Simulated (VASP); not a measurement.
Write the native input for VASP 6.6.1 that does the following.

```yaml
Task: single point
Functional: LDA
Potentials_or_basis: VASP PAW LDA potentials, release 54 (Fe, K_sv, F)
Cutoff: 520 eV
k_mesh: 7 × 7 × 7
Occupations: gaussian, width 0.05 eV
Spin: collinear spin, ferromagnetic start
Starting_moments: "[3.0, 0.0, 0.0, 0.0, 0.0] μB"
Further_INCAR_settings: ALGO = Fast; EDIFF = 1e-06
```

The structure of KFeF3 lies in POSCAR:

```
KFeF3
1.0
    4.1198000000      0.0000000000      0.0000000000
    0.0000000000      4.1198000000      0.0000000000
    0.0000000000      0.0000000000      4.1198000000
Fe K F
1 1 3
Cartesian
    0.0000000000      0.0000000000      0.0000000000
    2.0599000000      2.0599000000      2.0599000000
    0.0000000000      0.0000000000      2.0599000000
    0.0000000000      2.0599000000      0.0000000000
    2.0599000000      0.0000000000      0.0000000000
```

These files were run (other wordings do the same):

INCAR

```
PREC = Accurate
ENCUT = 520
EDIFF = 1E-6
ISMEAR = 0
SIGMA = 0.05
LREAL = F
LASPH = T
NELM = 100
ALGO = Fast
ISIF = 2
LWAVE = F
LCHARG = T
ISPIN = 2
MAGMOM = 3 0 0 0 0
LORBIT = 11
LMAXMIX = 4
GGA = CA
LELF = T
LVHAR = T
```

KPOINTS

```
Automatic mesh
0
Gamma
  7 7 7
```

Potentials or basis: VASP PAW LDA potentials, release 54 (Fe, K_sv, F).

Run with:

```bash
$ cat potpaw_LDA.54/Fe/POTCAR potpaw_LDA.54/K_sv/POTCAR potpaw_LDA.54/F/POTCAR > POTCAR
$ mpirun -np 1 vasp_std > vasp.out
```

Results of the run:

```
Pressure                                              : -6.6 GPa
Band gap on the k mesh                                : none (metal or under the smearing width)
Net moment                                            : 4.00 μB per cell
Site moments                                          : Fe +3.63; K -0.00; F +0.09 μB
Valence electrons inside the program's atomic spheres : Fe 6.69; K 7.53; F 6.05
```

Caveat: a cell with one magnetic atom can't hold antiferromagnetic order, which such compounds often take; semilocal functionals often make such compounds metallic where correlation or magnetic order opens a gap, which also shifts bond lengths.

It took 45 s on 1 thread of Intel(R) Xeon(R) 6975P-C (Granite Rapids), on a shared host, peak memory 0.19 GiB.
